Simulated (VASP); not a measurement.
# Ba: convergence, stacking-fault energies

Ba, Im-3m (no. 229), 4 atoms in the cell. PBE, tilted supercell; PAW potentials Ba_sv (PBE set). VASP 6.6.1.

Wanted: fault energies within 12 mJ/m².

Slip plane: (110); Slip vector: 1/2<111>.

The series start from k-point spacing (1/Å): 0.25; Cutoff (eV): 240; Smearing width (eV): 0.15; Layers: 6. Each series keeps the choices made before it, and each single choice may use up half of a tolerance. Times cover all steps of a run.

## k-point spacing (1/Å)

| k-point spacing (1/Å) | Fault energies, largest deviation (mJ/m²) | Time (s) |
|---|---|---|
| 0.45 | 17 | 53 |
| 0.25 | 3 | 208 |
| 0.16 (reference) | 0 | 328 |

## Cutoff (eV)

| Cutoff (eV) | Fault energies, largest deviation (mJ/m²) | Time (s) |
|---|---|---|
| 150 | 1 | 79 |
| 240 | 0 | 208 |
| 300 (reference) | 0 | 223 |

## Smearing width (eV)

| Smearing width (eV) | Fault energies, largest deviation (mJ/m²) | Time (s) |
|---|---|---|
| 0.4 | 5 | 101 |
| 0.15 | 3 | 79 |
| 0.05 (reference) | 0 | 79 |

## Layers

| Layers | Fault energies, largest deviation (mJ/m²) | Time (s) |
|---|---|---|
| 4 | 0 | 38 |
| 6 | 1 | 101 |
| 10 (reference) | 0 | 234 |

## Question

The rows run from the loosest to the tightest. For each series: choose the loosest value from which every tighter one stays within half of the tolerance.

## Answer

- k-point spacing (1/Å): 0.25
- Cutoff (eV): 150
- Smearing width (eV): 0.4
- Layers: 4

## All choices together

| Input | Fault energies, largest deviation (mJ/m²) | Time (s) |
|---|---|---|
| unrelaxed, coarse mesh (naive) | 1 | 11 |
| chosen settings | 3 | 38 |
| reference settings throughout | 0 | 1999 |

The tolerance is met.

Values of the reference run: Fault energies: 0, 65.97, 118.2 mJ/m².

## The input

INCAR.step1:
```
  PREC = Accurate
  ENCUT = 280
  EDIFF = 1E-7
  ISMEAR = 1
  SIGMA = 0.15
  ALGO = Normal
  LREAL = F
  LASPH = T
  NELM = 100
  LWAVE = F
  LCHARG = F
  IBRION = 2
  NSW = 30
  ISIF = 3
  EDIFFG = -0.005
  KPAR = 4
```

INCAR.step2:
```
  PREC = Accurate
  ENCUT = 150
  EDIFF = 1E-6
  ISMEAR = 1
  SIGMA = 0.4
  ALGO = Normal
  LREAL = F
  LASPH = T
  NELM = 100
  LWAVE = F
  LCHARG = F
  KPAR = 4
  NCORE = 2
```

INCAR.step3, as INCAR.step2 but for:
```
+ IBRION = 2
+ NSW = 20
+ EDIFFG = -0.02
```

KPOINTS.step1:
```
k-points
0
Gamma
  9 9 9
```

KPOINTS.step2:
```
Automatic mesh
0
Gamma
  8 7 2
  0 0 0
```

POSCAR.step1:
```
Ba
1.0
   -2.5065000000      2.5065000000      2.5065000000
    2.5065000000     -2.5065000000      2.5065000000
    2.5065000000      2.5065000000     -2.5065000000
Ba
1
Direct
    0.0000000000      0.0000000000      0.0000000000
```

POSCAR.step2:
```
Ba
1.0
    2.5139114077      2.5139114077      2.5139114077
    0.0000000000      0.0000000000      5.0278228153
   10.0556456306    -10.0556456306      0.0000000000
Ba
4
Direct
    0.0000000000      0.5000000000      0.1250000000
    0.0000000000      0.0000000000      0.3750000000
    0.0000000000      0.5000000000      0.6250000000
    0.0000000000      0.0000000000      0.8750000000
```

POSCAR.step3:
```
Ba
1.0
    2.5139114077      2.5139114077      2.5139114077
    0.0000000000      0.0000000000      5.0278228153
   10.6841234825     -9.4271677787      0.6284778519
Ba
4
Selective dynamics
Direct
    0.9687500000      0.5000000000      0.1250000000  F F T
    0.9062500000      0.0000000000      0.3750000000  F F T
    0.8437500000      0.5000000000      0.6250000000  F F T
    0.7812500000      0.0000000000      0.8750000000  F F T
```

POSCAR.step4:
```
Ba
1.0
    2.5139114077      2.5139114077      2.5139114077
    0.0000000000      0.0000000000      5.0278228153
   11.3126013345     -8.7986899268      1.2569557038
Ba
4
Selective dynamics
Direct
    0.9375000000      0.5000000000      0.1250000000  F F T
    0.8125000000      0.0000000000      0.3750000000  F F T
    0.6875000000      0.5000000000      0.6250000000  F F T
    0.5625000000      0.0000000000      0.8750000000  F F T
```

Commands (each step's output is kept before the next begins):
```
cat potpaw_PBE.64/Ba_sv/POTCAR > POTCAR
cp INCAR.step1 INCAR
cp KPOINTS.step1 KPOINTS
cp POSCAR.step1 POSCAR
mpirun -np 8 vasp_std > vasp.out
rm WAVECAR CHG
cp INCAR.step2 INCAR
cp KPOINTS.step2 KPOINTS
cp POSCAR.step2 POSCAR
mpirun -np 8 vasp_std > vasp.out
rm WAVECAR CHG
cp INCAR.step3 INCAR
cp POSCAR.step3 POSCAR
mpirun -np 8 vasp_std > vasp.out
rm WAVECAR CHG
cp POSCAR.step4 POSCAR
mpirun -np 8 vasp_std > vasp.out
```

The naive input happens to agree within the tolerance here, in 11 s.

Limits: the atoms relax along the third lattice vector alone, which leans a little with the slip; energies under about 10 mJ/m² aren't resolved.

The chosen input took VASP 6.6.1 38 s on 8 cores (AMD EPYC 9R45 (Zen 5)), a shared host.

## An input that fails: tetrahedra on too few k points

VASP's message: IBZKPT: tetrahedron method fails for NKPT<4. NKPT = 1.

Changes against the starting input:
```
(step 2)
- ISMEAR = 1
+ ISMEAR = -5
(KPOINTS.step2)
-  8 7 2
+  1 1 1
```
